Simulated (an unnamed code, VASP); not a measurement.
**One calculation of Si, two programs**

File INCAR:

```
SYSTEM = Si
PREC = Accurate
ENCUT = 520
EDIFF = 1E-6
ISMEAR = 0
SIGMA = 0.05
LREAL = .False.
LASPH = .True.
NELM = 80
ALGO = Normal
ISIF = 2
LWAVE = .False.
LCHARG = .False.
GGA = PE
NBANDS = 16
```

KPOINTS

```
regular mesh
0
Gamma
  12 12 6
  0 0 0
```

The input POSCAR:

```
Si
1.0
    4.0341116679      0.0000000000      0.0000000000
   -2.0170558339      3.4936431861      0.0000000000
    0.0000000000      0.0000000000      5.8002457560
Si
4
Direct
    0.3333333333      0.6666666667      0.0393645135
    0.6666666667      0.3333333333      0.5393645135
    0.3333333333      0.6666666667      0.4606354865
    0.6666666667      0.3333333333      0.9606354865
```

Input for the unnamed code:

```yaml
crystal:
  lattice:
    - [4.0341116679, 0.0, 0.0]
    - [-2.0170558339, 3.4936431861, 0.0]
    - [0.0, 0.0, 5.800245756]
  atoms:
    - { symbol: Si, position: [0.3333333333, 0.6666666667, 0.0393645135] }
    - { symbol: Si, position: [0.6666666667, 0.3333333333, 0.5393645135] }
    - { symbol: Si, position: [0.3333333333, 0.6666666667, 0.4606354865] }
    - { symbol: Si, position: [0.6666666667, 0.3333333333, 0.9606354865] }
basis:
  ecutwfc: 420
kpoints:
  mp_grid: { grid: [12, 12, 6] }
hamiltonian:
  xc: pbe
  pseudopotentials: { kind: paw, paw: { folder: soft_1 } }
scf:
  occupations: { method: gaussian, width: 0.05 }
output:
  forces: true
  stress: true
  eigenvalues: true
```

Alike in both runs: task single point; functional PBE; k mesh 12 × 12 × 6; occupations gaussian, width 0.05 eV; no spin polarisation.

|  | VASP | unnamed code |
| --- | --- | --- |
| version | VASP 6.6.1 | unnamed code |
| potentials or method | VASP PAW PBE potentials, release 64 (Si), cutoff 520 eV | scalar-relativistic, plane waves, PAW |
| valence electrons in the cell | 16 | 16 |

|  | VASP | unnamed code | unnamed code less VASP |
| --- | --- | --- | --- |
| gap on the k mesh at the Fermi level (eV) | none | none | - |
| pressure (GPa) | -1.0 | -1.0 | +0.05 |
| traceless stress, the component that is largest in VASP (GPa) | 7.60 | 7.55 | -0.053 |
| rms of the force components (eV/Å) | 0.695 | 0.694 | -0.0007 |

Atom by atom the forces differ by 0.001 eV/Å (rms over components). A gap of «none» marks a metal or a gap that the smearing closes.

How long it took:

|  | unnamed code | VASP |
| --- | --- | --- |
| wall time | 3.6 s | not given |
| run on | 2 threads | 1 core |
| processor | Arm Neoverse N1 | Intel Xeon 8259CL |
| launch command | `dft run input.yaml --threads 2 --pin off --max-ram 4096MiB --backend cpu --events-out ev --progress --plain --runs-dir out` | `mpirun -np 1 vasp_std > vasp.out` |

Each time is that of a single run on a host shared with other jobs, which can slow it. A time includes anything else that the run computed. The unnamed code was a development build.
